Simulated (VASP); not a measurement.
# FeBr3 (Fm-3m) in VASP: notebook, part 2 of 2

VASP 6.6.1. Earlier steps stand in the parts before.

### 3 Single point, PBE, collinear spin, ferromagnetic start

INCAR reads:

```
ALGO = Normal
EDIFF = 1E-6
ENCUT = 520
GGA = PE
ISIF = 2
ISMEAR = 0
ISPIN = 2
LASPH = T
LCHARG = F
LMAXMIX = 4
LORBIT = 11
LREAL = F
LWAVE = F
MAGMOM = 4 0 0 0
NBANDS = 26
NELM = 150
PREC = Accurate
SIGMA = 0.1
```

KPOINTS reads:

```
k-points
0
Gamma
  4 4 4
```

POSCAR reads:

```
FeBr3
1.0
    0.0000000000      3.6066049822      3.6066049822
    3.6066049822      0.0000000000      3.6066049822
    3.6066049822      3.6066049822      0.0000000000
Fe Br
1 3
Direct
    0.0000000000      0.0000000000      0.0000000000
    0.2500000000      0.2500000000      0.2500000000
    0.7500000000      0.7500000000      0.7500000000
    0.5000000000      0.5000000000      0.5000000000
```

Potentials or basis: VASP PAW PBE potentials, release 64 (Fe, Br).

Run with:

```
cat potpaw_PBE.64/Fe/POTCAR potpaw_PBE.64/Br/POTCAR > POTCAR
mpirun -np 1 vasp_std > vasp.out
```

OUTCAR:

```text
EDIFF = 1E-6
   ENCUT = 520
   GGA = PE
   ISIF = 2
   ISMEAR = 0
   ISPIN = 2
   LASPH = T
   LORBIT = 11
   LREAL = F
   NELM = 150
   PREC = Accurate

 ion  position               nearest neighbor table
   1  0.000  0.000  0.000-
   2  0.250  0.250  0.250-
   3  0.750  0.750  0.750-
   4  0.500  0.500  0.500-

  LATTYP: Found a face centered cubic cell.
 ALAT       =     7.2132099644

  Lattice vectors:

 A1 = (   0.0000000000,   3.6066049822,   3.6066049822)
 A2 = (   3.6066049822,   0.0000000000,   3.6066049822)
 A3 = (   3.6066049822,   3.6066049822,   0.0000000000)

Analysis of symmetry for initial positions (statically):
=====================================================================
 Subroutine PRICEL returns:
 Original cell was already a primitive cell.

 Routine SETGRP: Setting up the symmetry group for a
 face centered cubic supercell.

 Subroutine GETGRP returns: Found 48 space group operations
 (whereof 48 operations were pure point group operations)
 out of a pool of 48 trial point group operations.

The static configuration has the point symmetry O_h .

Analysis of symmetry for dynamics (positions and initial velocities):
=====================================================================
 Subroutine PRICEL returns:
 Original cell was already a primitive cell.

 Routine SETGRP: Setting up the symmetry group for a
 face centered cubic supercell.

 Subroutine GETGRP returns: Found 48 space group operations
 (whereof 48 operations were pure point group operations)
 out of a pool of 48 trial point group operations.

The dynamic configuration has the point symmetry O_h .

Analysis of structural, dynamic, and magnetic symmetry:
=====================================================================
 Subroutine PRICEL returns:
 Original cell was already a primitive cell.

 Routine SETGRP: Setting up the symmetry group for a
 face centered cubic supercell.

 Subroutine GETGRP returns: Found 48 space group operations
 (whereof 48 operations were pure point group operations)
 out of a pool of 48 trial point group operations.

The overall configuration has the point symmetry O_h .

 Subroutine INISYM returns: Found 48 space group operations
 (whereof 48 operations are pure point group operations),
 and found     1 'primitive' translations

----------------------------------------------------------------------------------------

                                     Primitive cell

  volume of cell :      93.8265

  direct lattice vectors                    reciprocal lattice vectors
     0.000000000  3.606604982  3.606604982    -0.138634534  0.138634534  0.138634534
     3.606604982  0.000000000  3.606604982     0.138634534 -0.138634534  0.138634534
     3.606604982  3.606604982  0.000000000     0.138634534  0.138634534 -0.138634534

  length of vectors
     5.100509680  5.100509680  5.100509680     0.240122056  0.240122056  0.240122056

  position of ions in fractional coordinates (direct lattice)
     0.000000000  0.000000000  0.000000000
     0.250000000  0.250000000  0.250000000
     0.750000000  0.750000000  0.750000000
     0.500000000  0.500000000  0.500000000

  ion indices of the primitive-cell ions
   primitive index   ion index
[... 57 lines left out ...]
   ENCUT  =  520.0 eV  38.22 Ry    6.18 a.u.   9.48  9.48  9.48*2*pi/ulx,y,z
   NELM   =    150;   NELMIN=  2; NELMDL= -5     # of ELM steps
   EDIFF  = 0.1E-05   stopping-criterion for ELM
   LREAL  =      F    real-space projection
   EDIFFG = 0.1E-04   stopping-criterion for IOM
   NSW    =      0    number of steps for IOM
   IBRION =     -1    ionic relax: 0-MD 1-quasi-New 2-CG
   NFREE  =      0    steps in history (QN), initial steepest desc. (CG)
   ISIF   =      2    stress and relaxation
   ISYM   =      2    0-nonsym 1-usesym 2-fastsym
   POTIM  = 0.5000    time-step for ionic-motion
   TEBEG  =    0.0;   TEEND  =   0.0 temperature during run
   PSTRESS=    0.0 pullay stress
   NELECT =      29.0000    total number of electrons
   NUPDOWN=      -1.0000    fix difference up-down
   EMIN   =  10.00;   EMAX   =-10.00  energy-range for DOS
   EFERMI =   0.00;   METHOD = LEGACY
   ISMEAR =     0;   SIGMA  =   0.10  broadening in eV -4-tet -1-fermi 0-gaus
   EFERMI_NEDOS =   21; number of points for ismear=-14 and -15
   IALGO  =     38    algorithm
   IMIX   =      4    mixing-type and parameters
     AMIX     =   0.40;   BMIX     =  1.00
     AMIX_MAG =   1.60;   BMIX_MAG =  1.00
  volume/ion in A,a.u.               =      23.46       158.29
  Fermi-wavevector in a.u.,A,eV,Ry     =   1.106876  2.091692 16.669507  1.225174
  Thomas-Fermi vector in A             =   2.243383
   LORBIT       =     11    0 simple, 1 ext, 2 COOP (PROOUT), +10 PAW based schemes
   GGA     = PE    functional components
   LHFCALC =     F    Hartree Fock is set to
   AEXX    =    0.0000 exact exchange contribution
   IVDW    =     0    specifies the selected vdW correction
   LEPSILON=     F    determine dielectric tensor
   LRPA    =     F    only Hartree local field effects (RPA)
 spin polarized calculation
 Gauss-broadening in eV      SIGMA  =   0.10
  energy-cutoff  :      520.00
  volume of cell :       93.83
 maximum number of plane-waves:      2565
 NGX is ok and might be reduce to    40
   NGX = 19   NGY = 19   NGZ = 19

 number of electron      29.0000006 magnetization       4.9532678

 Free energy of the ion-electron system (eV)
  ---------------------------------------------------
  ext. energy  EPLUGINS =         0.00000000
  ---------------------------------------------------
  free energy    TOTEN  =       -11.03256611 eV

  energy without entropy =      -11.02061606  energy(sigma->0) =      -11.02659109

 E-fermi :   2.7762     XC(G=0):  -9.7110

 val. band max:        2.6919425890   @ k =  -0.2500   0.2500   0.0000
 cond. band min:       2.8280061063   @ k =  -0.2500   0.2500   0.0000
 fundamental gap:      0.1360635173
 Fermi energy:         2.7761703169

 spin component 1

 k-point     1 :       0.0000    0.0000    0.0000
  band No.  band energies     occupation
      1     -13.0407      1.00000
      2     -11.3676      1.00000
      3     -10.5490      1.00000
      4      -1.5140      1.00000
      5      -1.5140      1.00000
      6      -1.5140      1.00000
[... 221 lines left out ...]
     25      13.3311      0.00000
     26      13.8126      0.00000
 Fermi energy:         2.7761703169

 spin component 2

 k-point     1 :       0.0000    0.0000    0.0000
  band No.  band energies     occupation
      1     -12.6948      1.00000
      2     -11.0530      1.00000
      3     -10.0869      1.00000
      4      -0.6626      1.00000
      5      -0.6625      1.00000
      6      -0.6625      1.00000
[... 221 lines left out ...]
     25      13.7520      0.00000
     26      14.3741      0.00000

------------------------ aborting loop because EDIFF is reached ----------------------------------------

  FORCE on cell =-STRESS in cart. coord.  units (eV):
  Direction    XX          YY          ZZ          XY          YZ          ZX
  --------------------------------------------------------------------------------------
  -------------------------------------------------------------------------------------
  Total        0.0230860      0.0230860      0.0230860     -0.0000000     -0.0000000      0.0000000
  in kB        0.3942158      0.3942158      0.3942158     -0.0000000     -0.0000000      0.0000000
  external PRESSURE =       0.3942158 kB  Pullay stress =       0.0000000 kB

 VOLUME and BASIS-vectors are now :
 -----------------------------------------------------------------------------
  energy-cutoff  :      520.00
  volume of cell :       93.83
      direct lattice vectors                 reciprocal lattice vectors
     0.000000000  3.606604982  3.606604982    -0.138634534  0.138634534  0.138634534
     3.606604982  0.000000000  3.606604982     0.138634534 -0.138634534  0.138634534
     3.606604982  3.606604982  0.000000000     0.138634534  0.138634534 -0.138634534

 POSITION                                       TOTAL-FORCE (eV/Angst)
 -----------------------------------------------------------------------------------
      0.00000      0.00000      0.00000        -0.000000     -0.000000     -0.000000
      1.80330      1.80330      1.80330         0.000000     -0.000000     -0.000000
      5.40991      5.40991      5.40991         0.000000      0.000000      0.000000
      3.60660      3.60660      3.60660        -0.000000     -0.000000     -0.000000
 -----------------------------------------------------------------------------------
    total drift:                               -0.000000      0.000000      0.000000

  FREE ENERGIE OF THE ION-ELECTRON SYSTEM (eV)
  ---------------------------------------------------
  free  energy   TOTEN  =       -11.0325661124 eV

  energy  without entropy=      -11.0206160624  energy(sigma->0) =      -11.02659109

 total charge

# of ion       s       p       d       tot
------------------------------------------
    1        0.207   0.118   5.960   6.286
    2        1.636   3.111   0.027   4.773
    3        1.636   3.111   0.027   4.773
    4        1.642   3.133   0.025   4.800
--------------------------------------------------
tot          5.121   9.473   6.039  20.632

 magnetization (x)

# of ion       s       p       d       tot
------------------------------------------
    1        0.028   0.010   3.535   3.573
    2        0.013   0.274   0.000   0.287
    3        0.013   0.274   0.000   0.287
    4        0.018   0.447   0.001   0.466
--------------------------------------------------
tot          0.071   1.006   3.537   4.613
```

OSZICAR:

```text
N       E                     dE             d eps       ncg     rms          rms(c)
DAV:   1     0.215777792844E+03    0.21578E+03   -0.11805E+04   832   0.101E+03
DAV:   2     0.818459585625E+01   -0.20759E+03   -0.18728E+03   900   0.227E+02
[... 17 lines left out ...]
DAV:  20    -0.110321435807E+02   -0.11295E-02   -0.39896E-03  1016   0.326E-01    0.104E-01
DAV:  21    -0.110325199550E+02   -0.37637E-03   -0.32888E-03   988   0.294E-01    0.312E-02
DAV:  22    -0.110325602989E+02   -0.40344E-04   -0.10474E-04  1010   0.678E-02    0.269E-02
DAV:  23    -0.110325354127E+02    0.24886E-04   -0.41405E-04   978   0.112E-01    0.504E-02
DAV:  24    -0.110325662817E+02   -0.30869E-04   -0.13161E-04   968   0.630E-02    0.240E-02
DAV:  25    -0.110325659989E+02    0.28281E-06   -0.10002E-05   700   0.159E-02    0.661E-03
DAV:  26    -0.110325661124E+02   -0.11349E-06   -0.59237E-07   470   0.481E-03
   1 F= -.11032566E+02 E0= -.11026591E+02  d E =-.119501E-01  mag=     4.9533
```

Run time: 1.9 min. Hardware: 1 thread of Intel Xeon Platinum 8488C (Sapphire Rapids), shared host; peak memory 0.29 GiB.

Results:

```
Free energy                                           : -11.0326 eV
Pressure                                              : 0.0 GPa
Net moment                                            : 4.95 μB per cell
Site moments                                          : Fe +3.57; Br +0.29, +0.47 (each value once) μB
Valence electrons inside the program's atomic spheres : Fe 6.29; Br 4.77, 4.80 (each value once)
```

Levels at points of the mesh, in eV from the Fermi level:
Spin up:
| k point | band 14 | band 15 | band 16 | band 17 | band 18 | band 19 | band 20 | band 21 |
| --- | --- | --- | --- | --- | --- | --- | --- | --- |
| (0.00, 0.00, 0.00) | -2.30 | -1.06 | -1.06 | -1.06 | 0.49 | 6.20 | 6.20 | 6.20 |
| (0.50, 0.00, 0.00) | -2.48 | -0.51 | -0.19 | -0.19 | 2.28 | 5.31 | 5.31 | 6.61 |
| (0.50, 0.50, 0.00) | -1.23 | -1.14 | -0.23 | -0.23 | 1.91 | 5.91 | 7.20 | 7.20 |
Spin down:
```csv
k point,band 9,band 10,band 11,band 12,band 13,band 14,band 15,band 16
"(0.00, 0.00, 0.00)",-2.81,-0.70,-0.70,-0.70,0.09,0.09,0.33,0.33
"(0.50, 0.00, 0.00)",-2.19,-0.79,-0.79,-0.34,0.14,0.41,0.41,0.83
"(0.50, 0.50, 0.00)",-1.59,-0.84,-0.18,0.17,0.20,0.22,0.22,0.26
```

Caveat: the k points lie up to 0.38 Å⁻¹ apart; semilocal functionals often make such compounds metallic where correlation or magnetic order opens a gap, which also shifts bond lengths.

### 4 Relaxation of cell and atoms, PBE, collinear spin, ferromagnetic start

This run uses another cell than the first one, of 31.22 Å³/atom.

INCAR reads:

```
  PREC = Accurate
  ENCUT = 600
  EDIFF = 1E-7
  ISMEAR = 0
  SIGMA = 0.1
  LREAL = F
  LASPH = T
  NELM = 150
  ALGO = Normal
  ISIF = 3
  LWAVE = F
  LCHARG = F
  ISPIN = 2
  MAGMOM = 4 0 0 0
  LORBIT = 11
  LMAXMIX = 4
  GGA = PE
  IBRION = 2
  NSW = 90
  EDIFFG = -0.04
```

KPOINTS reads:

```
regular mesh
0
Gamma
  4 4 4
```

POSCAR reads:

```
FeBr3
1.0
    0.0000000000      3.9670802800      3.9670802800
    3.9670802800      0.0000000000      3.9670802800
    3.9670802800      3.9670802800      0.0000000000
Fe Br
1 3
Direct
    0.0000000000      0.0000000000      0.0000000000
    0.2500000000      0.2500000000      0.2500000000
    0.7500000000      0.7500000000      0.7500000000
    0.5000000000      0.5000000000      0.5000000000
```

Run with:

```
cat potpaw_PBE.64/Fe/POTCAR potpaw_PBE.64/Br/POTCAR > POTCAR
mpirun -np 1 vasp_std > vasp.out
```

Wall time 9.2 min (1 thread of Intel Xeon Platinum 8488C (Sapphire Rapids), shared host); peak memory 0.43 GiB.

It converged, with:

| Property | Result |
| --- | --- |
| Free energy | -11.0344 eV |
| Relaxed volume | 23.57 Å³/atom |
| Relaxed cell | a = 5.109 Å, b = 5.109 Å, c = 5.109 Å, α = 60.00°, β = 60.00°, γ = 60.00° |
| Space group after relaxing (to 0.1 Å) | Fm-3m (No. 225) |
| Energy gained by relaxing | 189.0 meV/atom |
| Ionic steps | 5 |
| Pressure after relaxing | -0.2 GPa |
| Net moment | 4.95 μB per cell |
| Site moments | Fe +3.57; Br +0.29, +0.47 (each value once) μB |
| Valence electrons inside the program's atomic spheres | Fe 6.28; Br 4.77, 4.80 (each value once) |

The path:
| step | energy change (eV) | largest force (eV/Å) | pressure (GPa) | volume (Å³) |
| --- | --- | --- | --- | --- |
| 1 | 0.0000 | 0.0000 | -5.59 | 124.87 |
| 2 | -0.6018 | 0.0000 | -3.53 | 106.21 |
| 3 | -0.7202 | 0.0000 | -1.96 | 99.44 |
| 4 | -0.6839 | 0.0000 | 3.43 | 86.77 |
| 5 | -0.7559 | 0.0000 | -0.19 | 94.29 |

Final structure:
```
Fe Br
1.0
     0.00000    3.61255    3.61255
     3.61255    0.00000    3.61255
     3.61255    3.61255    0.00000
Fe Br
1 3
Direct
  0.00000 0.00000 0.00000
  0.25000 0.25000 0.25000
  0.75000 0.75000 0.75000
  0.50000 0.50000 0.50000
```

Levels at points of the mesh, in eV from the Fermi level:
Spin up:
| k point | band 15 | band 16 | band 17 | band 18 | band 19 | band 20 |
| --- | --- | --- | --- | --- | --- | --- |
| (0.00, 0.00, 0.00) | -1.05 | -1.05 | -1.05 | 0.48 | 6.19 | 6.19 |
| (0.50, 0.00, 0.00) | -0.51 | -0.19 | -0.19 | 2.26 | 5.31 | 5.31 |
| (0.50, 0.50, 0.00) | -1.14 | -0.23 | -0.23 | 1.90 | 5.89 | 7.19 |
Spin down:
| k point | band 8 | band 9 | band 10 | band 11 | band 12 | band 13 | band 14 | band 15 | band 16 | band 17 |
| --- | --- | --- | --- | --- | --- | --- | --- | --- | --- | --- |
| (0.00, 0.00, 0.00) | -2.79 | -2.79 | -0.69 | -0.69 | -0.69 | 0.10 | 0.10 | 0.33 | 0.33 | 0.33 |
| (0.50, 0.00, 0.00) | -2.68 | -2.18 | -0.78 | -0.78 | -0.33 | 0.14 | 0.41 | 0.41 | 0.82 | 0.82 |
| (0.50, 0.50, 0.00) | -1.58 | -1.58 | -0.84 | -0.17 | 0.18 | 0.20 | 0.22 | 0.22 | 0.26 | 0.26 |

Caveat: the volume moved by over 15 % at a fixed basis, so the end points are rough; semilocal functionals often make such compounds metallic where correlation or magnetic order opens a gap, which also shifts bond lengths.

### 5 The runs side by side

| task | cell | k mesh | cutoff (eV) | gap on the mesh (eV) | pressure (GPa) | moment (μB) |
| --- | --- | --- | --- | --- | --- | --- |
| single point | a = 5.103 Å, angles 60.0°, 4 atoms | 12 × 12 × 12 | 520 | none | 0.1 | 4.93 |
| single point | a = 5.101 Å, angles 60.0°, 4 atoms | 4 × 4 × 4 | 520 | none | 0.0 | 4.95 |
| relaxation of cell and atoms | relaxed from a = 5.610 Å, angles 60.0°, 4 atoms | 4 × 4 × 4 | 600 | none | -0.2 | 4.95 |

Alike in all rows: level PBE; potentials or basis VASP PAW PBE potentials, release 64 (Fe, Br); spin collinear, ferromagnetic start; smearing gaussian 0.1 eV.

Caveats: some runs use coarse meshes; semilocal functionals often make such compounds metallic where correlation or magnetic order opens a gap, which also shifts bond lengths; the volume moved by over 15 % at a fixed basis, so the end points are rough (at least some runs).

Absolute energies hang on the potentials; compare differences alone.

The gap in the log of VASP goes by the Fermi energy; the results here count the filled bands.